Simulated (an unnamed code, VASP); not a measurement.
# Li2MnO3: VASP beside the unnamed code, part 2 of 2

Wanted: the spread between two codes on one cell, functional and k mesh. The cell is taken from a series of runs on this material, whose earlier steps may have relaxed, scaled, displaced or heated it; both programs get it as it stands.

VASP 6.6.1 and the unnamed code.

So far: Set-up; the unnamed code: single point, PBE0.

## 3. VASP: single point, PBE0

Level of this step: PBE0, spin-polarised from a ferromagnetic start; plane waves and PAW (Mn_pv, O, Li_sv) (VASP).

The same cell, functional, mesh and smearing now go to VASP, with its own data sets.

Lines of VASP's logs that name or quote its potential files are left out.

The run reads the wave functions of an earlier VASP run, which isn't shown here.

File INCAR:

```
SYSTEM = Li2MnO3
PREC = Accurate
ENCUT = 650
EDIFF = 1E-06
NELM = 100
ISMEAR = -1
SIGMA = 0.02
LREAL = .FALSE.
ALGO = Normal
LHFCALC = .TRUE.
AEXX = 0.25
GGA = PE
LASPH = .TRUE.
NBANDS = 59
ISPIN = 2
MAGMOM = 2.63 2.63 0 0 0 0 0.01 0.01 0 0 0 0
LMAXMIX = 4
PRECFOCK = Fast
LORBIT = 11
LWAVE = .FALSE.
LCHARG = .FALSE.
KPAR = 2
NCORE = 8
ISIF = 2
```

File POSCAR:

```
Li2MnO3
1.0
    2.4583000000     -4.2532500000      0.0000000000
    2.4583000000      4.2532500000      0.0000000000
   -1.6627116951      0.0000000000      4.7278458846
Mn O Li
2 6 4
Direct
    0.1670770178      0.8329229822      0.0000000000
    0.8329229822      0.1670770178      0.0000000000
    0.5754818881      0.9320966745      0.2243971655
    0.0679033255      0.4245181119      0.7756028345
    0.4245181119      0.0679033255      0.7756028345
    0.9320966745      0.5754818881      0.2243971655
    0.7801605965      0.7801605965      0.7724624046
    0.2198394035      0.2198394035      0.2275375954
    0.6613275899      0.3386724101      0.5000000000
    0.3386724101      0.6613275899      0.5000000000
    0.0000000000      0.0000000000      0.5000000000
    0.5000000000      0.5000000000      0.0000000000
```

File KPOINTS:

```
Automatic mesh
0
Gamma
3 3 3
0 0 0
```

The projector-augmented-wave data sets are Mn_pv, O and Li_sv (PBE family, release 64).

Command:

```bash
> mpirun -np 16 vasp_std
```

Numbers of over 12 decimals in the logs are rounded to 6 here.

The log of the run:

```text
[banner, memory and clock lines left out]
running   16 mpi-ranks, on    1 nodes
 distrk:  each k-point on    8 cores,    2 groups
 distr:  one band on    8 cores,    1 groups

 POSCAR found type information on POSCAR MnO Li
 POSCAR found :  3 types and      12 ions
 LDA part: xc-table for (Slater+PW92), standard interpolation
 found WAVECAR, reading the header
 POSCAR, INCAR and KPOINTS ok, starting setup
 FFT: planning ... GRIDC
 FFT: planning ... GRID_SOFT
 FFT: planning ... GRID
 reading WAVECAR
 the WAVECAR file was read successfully
 initial charge from wavefunction
 entering main loop
       N       E                     dE             d eps       ncg     rms          rms(c)
DAV:   1    -0.106856243178E+03   -0.10686E+03   -0.17877E+00  2992   0.143E+01    0.650E+00
DAV:   2    -0.106616216062E+03    0.24003E+00   -0.11537E+00  2725   0.145E+01    0.609E+00
DAV:   3    -0.106694574146E+03   -0.78358E-01   -0.19867E-01  2760   0.314E+00    0.423E+00
DAV:   4    -0.106690021128E+03    0.45530E-02   -0.43361E-02  3072   0.270E+00    0.206E+00
DAV:   5    -0.106690205197E+03   -0.18407E-03   -0.14749E-02  2800   0.140E+00    0.108E+00
DAV:   6    -0.106691181868E+03   -0.97667E-03   -0.18723E-03  3312   0.349E-01    0.711E-01
DAV:   7    -0.106691017512E+03    0.16436E-03   -0.16220E-03  2760   0.486E-01    0.501E-01
DAV:   8    -0.106691119769E+03   -0.10226E-03   -0.13977E-04  2880   0.876E-02    0.313E-01
DAV:   9    -0.106691123069E+03   -0.33004E-05   -0.39396E-05  3040   0.778E-02    0.175E-01
DAV:  10    -0.106691131069E+03   -0.80001E-05   -0.31833E-05  2848   0.485E-02    0.880E-02
DAV:  11    -0.106691134143E+03   -0.30735E-05   -0.55305E-06  2880   0.154E-02    0.569E-02
DAV:  12    -0.106691135340E+03   -0.11974E-05   -0.14995E-06  1928   0.135E-02    0.362E-02
DAV:  13    -0.106691135868E+03   -0.52823E-06   -0.59539E-07  1536   0.578E-03
   1 F= -.10669114E+03 E0= -.10669114E+03  d E =-.613580E-12  mag=     6.0000
```

OUTCAR, selected parts (step 3):

```text
ion  position               nearest neighbor table
   1  0.167  0.833  0.000-   3 1.90   4 1.90   5 1.91   6 1.91   7 1.92   8 1.92  12 2.83   2 2.83
                             2 2.83  12 2.84  12 2.84   2 2.84   9 2.87   9 2.87  11 2.88  11 2.88
   2  0.833  0.167  0.000-   5 1.90   6 1.90   3 1.91   4 1.91   7 1.92   8 1.92  12 2.83   1 2.83
                             1 2.83  12 2.84  12 2.84   1 2.84  10 2.87  10 2.87  11 2.88  11 2.88
   3  0.575  0.932  0.224-   1 1.90   2 1.91   9 2.03  12 2.05  11 2.14  10 2.15
   4  0.068  0.425  0.776-   1 1.90   2 1.91   9 2.03  12 2.05  11 2.14  10 2.15
   5  0.425  0.068  0.776-   2 1.90   1 1.91  10 2.03  12 2.05  11 2.14   9 2.15
   6  0.932  0.575  0.224-   2 1.90   1 1.91  10 2.03  12 2.05  11 2.14   9 2.15
   7  0.780  0.780  0.772-   1 1.92   2 1.92  11 2.00  12 2.06   9 2.10  10 2.10
   8  0.220  0.220  0.228-   1 1.92   2 1.92  11 2.00  12 2.06   9 2.10  10 2.10
   9  0.661  0.339  0.500-   3 2.03   4 2.03   7 2.10   8 2.10   5 2.15   6 2.15   1 2.87   1 2.87

  LATTYP: Found a base centered monoclinic cell.
 ALAT       =     4.9166000000
 B/A-ratio  =     1.7301590530
 C/A-ratio  =     1.0193426351
 COS(beta)  =    -0.3317660066

 Subroutine GETGRP returns: Found  4 space group operations
 (whereof  4 operations were pure point group operations)

The static configuration has the point symmetry C_2h.

 Found     10 irreducible k-points:

   k-points           NKPTS =     10   k-points in BZ     NKDIM =     27   number of bands    NBANDS=     59

   dimension x,y,z NGX =    42 NGY =   42 NGZ =   42
   dimension x,y,z NGXF=    84 NGYF=   84 NGZF=   84

   ENCUT  =  650.0 eV  47.77 Ry    6.91 a.u.  10.21 10.21 10.42*2*pi/ulx,y,z

   NELECT =      74.0000    total number of electrons

 k-points in reciprocal lattice and weights: Automatic mesh
   0.00000000  0.00000000  0.00000000       0.037
   0.33333333 -0.00000000 -0.00000000       0.148
   0.33333333  0.33333333 -0.00000000       0.074
  -0.33333333  0.33333333  0.00000000       0.074
   0.00000000  0.00000000  0.33333333       0.074
   0.33333333 -0.00000000  0.33333333       0.148
  -0.33333333  0.00000000  0.33333333       0.148
   0.33333333  0.33333333  0.33333333       0.074
  -0.33333333  0.33333333  0.33333333       0.148
  -0.33333333 -0.33333333  0.33333333       0.074

  exchange ACFDT corr.  =         0.00000000  see jH, gK, PRB 81, 115126

 average (electrostatic) potential at core
       1 -65.0868       2 -65.0868       3 -63.5017       4 -63.5017       5 -63.5017
       6 -63.5017       7 -63.4979       8 -63.4979       9 -52.2584      10 -52.2584
      11 -52.2346      12 -51.8299

 E-fermi :   2.4792

 spin component 1
 k-point     1 :       0.0000    0.0000    0.0000
  band No.  band energies     occupation
    ...
     36       1.1146      1.00000
     37       1.1913      1.00000
     38       1.7495      1.00000
     39       1.9498      1.00000
     40       1.9574      1.00000
     41       7.0296      0.00000
     42       7.0458      0.00000
     43       7.5249      0.00000
     44       7.5428      0.00000
     45      12.4389      0.00000
    ...

 k-point     2 :       0.3333   -0.0000   -0.0000
  band No.  band energies     occupation
    ...
     36       1.1497      1.00000
     37       1.2405      1.00000
     38       1.3197      1.00000
     39       1.7961      1.00000
     40       1.9004      1.00000
     41       6.8041      0.00000
     42       7.0608      0.00000
     43       7.2515      0.00000
     44       7.3985      0.00000
     45      13.7199      0.00000
    ...

 k-point     3 :       0.3333    0.3333   -0.0000
  band No.  band energies     occupation
    ...
     36       1.1352      1.00000
     37       1.2606      1.00000
     38       1.3271      1.00000
     39       1.7426      1.00000
     40       1.7524      1.00000
     41       6.8310      0.00000
     42       7.0973      0.00000
     43       7.2479      0.00000
     44       7.5970      0.00000
     45      13.9136      0.00000
    ...

 k-point     4 :      -0.3333    0.3333    0.0000
  band No.  band energies     occupation
    ...
     36       1.1151      1.00000
     37       1.3087      1.00000
     38       1.3953      1.00000
     39       1.8450      1.00000
     40       1.8898      1.00000
     41       7.1568      0.00000
     42       7.2311      0.00000
     43       7.3558      0.00000
     44       7.4069      0.00000
     45      13.6085      0.00000
    ...

 k-point     5 :       0.0000    0.0000    0.3333
  band No.  band energies     occupation
    ...
     36       1.1423      1.00000
     37       1.1437      1.00000
     38       1.3039      1.00000
     39       1.8858      1.00000
     40       1.8965      1.00000
     41       7.0275      0.00000
     42       7.0384      0.00000
     43       7.5421      0.00000
     44       7.5833      0.00000
     45      13.3151      0.00000
    ...

 k-point     6 :       0.3333   -0.0000    0.3333
  band No.  band energies     occupation
    ...
     36       1.1000      1.00000
     37       1.1733      1.00000
     38       1.4359      1.00000
     39       1.6535      1.00000
     40       1.7986      1.00000
     41       6.9803      0.00000
     42       7.0702      0.00000
     43       7.3069      0.00000
     44       7.4794      0.00000
     45      14.4885      0.00000
    ...

  Total       -2.0476192     -2.0847732     -2.3302141      0.0000000      0.0000000      0.0052057
  in kB      -33.1826205    -33.7847175    -37.7622024      0.0000000      0.0000000      0.0843602
  external PRESSURE =     -34.9098468 kB  Pullay stress =       0.0000000 kB

  energy-cutoff  :      650.00
  volume of cell :       98.87
      direct lattice vectors                 reciprocal lattice vectors
     2.458300000 -4.253250000  0.000000000     0.203392588 -0.117557162  0.071530089
     2.458300000  4.253250000  0.000000000     0.203392588  0.117557162  0.071530089
    -1.662711695  0.000000000  4.727845885     0.000000000  0.000000000  0.211512817

 POSITION                                       TOTAL-FORCE (eV/Angst)
 -----------------------------------------------------------------------------------
      2.45830      2.83201      0.00000         0.000000     -0.030388      0.000000
      2.45830     -2.83201      0.00000         0.000000      0.030388     -0.000000
      3.33297      1.51677      1.06092         0.104751      0.189599     -0.327064
     -0.07908      1.51677      3.66693        -0.104751      0.189599      0.327064
     -0.07908     -1.51677      3.66693        -0.104751     -0.189599      0.327064
      3.33297     -1.51677      1.06092         0.104751     -0.189599     -0.327064
      2.55136      0.00000      3.65208         0.209747      0.000000      0.301417
      0.70253      0.00000      1.07576        -0.209747      0.000000     -0.301417
      1.62694     -1.37233      2.36392         0.000000     -0.000801      0.000000
      1.62694      1.37233      2.36392         0.000000      0.000801      0.000000
     -0.83136      0.00000      2.36392         0.000000      0.000000      0.000000
      2.45830      0.00000      0.00000         0.000000      0.000000      0.000000
 -----------------------------------------------------------------------------------
    total drift:                                0.000003      0.000001     -0.000000

  FREE ENERGIE OF THE ION-ELECTRON SYSTEM (eV)
  ---------------------------------------------------
  free  energy   TOTEN  =      -106.6911358684 eV

  energy  without entropy=     -106.6911358684  energy(sigma->0) =     -106.69113587

 total charge
# of ion       s       p       d       tot
------------------------------------------
    1        0.378   6.497   4.797  11.672
    2        0.378   6.497   4.797  11.672
    3        1.563   3.515   0.000   5.078
    4        1.563   3.515   0.000   5.078
    5        1.563   3.515   0.000   5.078
    6        1.563   3.515   0.000   5.078
    7        1.561   3.521   0.000   5.082
    8        1.561   3.521   0.000   5.082
    9        2.018   0.057   0.000   2.075
   10        2.018   0.057   0.000   2.075
   11        2.018   0.058   0.000   2.077
   12        2.023   0.070   0.000   2.094
--------------------------------------------------
tot         18.205  34.340   9.594  62.140

 magnetization (x)
# of ion       s       p       d       tot
------------------------------------------
    1        0.023   0.035   2.901   2.959
    2        0.023   0.035   2.901   2.959
    3        0.000  -0.004   0.000  -0.004
    4        0.000  -0.004   0.000  -0.004
    5        0.000  -0.004   0.000  -0.004
    6        0.000  -0.004   0.000  -0.004
    7        0.000  -0.001   0.000  -0.001
    8        0.000  -0.001   0.000  -0.001
    9        0.001  -0.000   0.000   0.001
   10        0.001  -0.000   0.000   0.001
   11        0.001   0.000   0.000   0.001
   12        0.002   0.001   0.000   0.003
--------------------------------------------------
tot          0.051   0.053   5.802   5.906

[... 6 further parts left out ...]
```

The magnetic state follows from one typed start and may not be the lowest.

## 4. Differences

Known differences besides the potentials themselves: exact exchange at q = 0 is treated differently, which shows on coarse meshes; VASP keeps PBE cores, the unnamed code makes them for the functional; the data sets hold 78 valence electrons in the unnamed code (on its default PAW (the set named soft_2) files) and 74 in VASP; the cutoff is 420 eV in the unnamed code and 650 eV in VASP; VASP takes a coarser grid for exact exchange (PRECFOCK = Fast); site moments are counted in spheres of each program's own size. Total energies have different zeros and are not compared.

The two programs side by side:

```
              quantity  unnamed  VASP  difference
gap on the k mesh (eV)   4.712  4.635      +0.076
     total moment (μB)    6.00   6.00        0.00
    moment on Mn1 (μB)    2.63   2.96       -0.33
    moment on Mn2 (μB)    2.63   2.96       -0.33
```

A gap on the mesh is an upper bound, since the band edges may lie between its points.

## 5. Outcome

```yaml
difference_in_gap_on_the_k_mesh_single_point_pbe0: 0.076 eV
```

What this shows: The difference in gap on the k mesh is 0.076 eV (single point, PBE0), at about the 0.08 eV picked in this series as the mark of a large difference. The data sets hold unlike numbers of valence electrons (78 in the unnamed code and 74 in VASP), so part of the differences may come from the potentials. How closely two codes agree says nothing of how well the functional describes the real material.

[Lines on the potential files, build, host, timing and source positions are cut from VASP's logs without a mark.]

[Logs are printed without paths, hosts, clocks, repeated set-up lines and the standing remarks that a program may print on its own settings, such as how far it seeks lower states.]

[Hosts, paths, dates, database ids (printed as entryN), source tags and the programs' standing remarks are cut or masked in the printed files.]

[VASP runs that did not converge can be left out without a line of their own.]
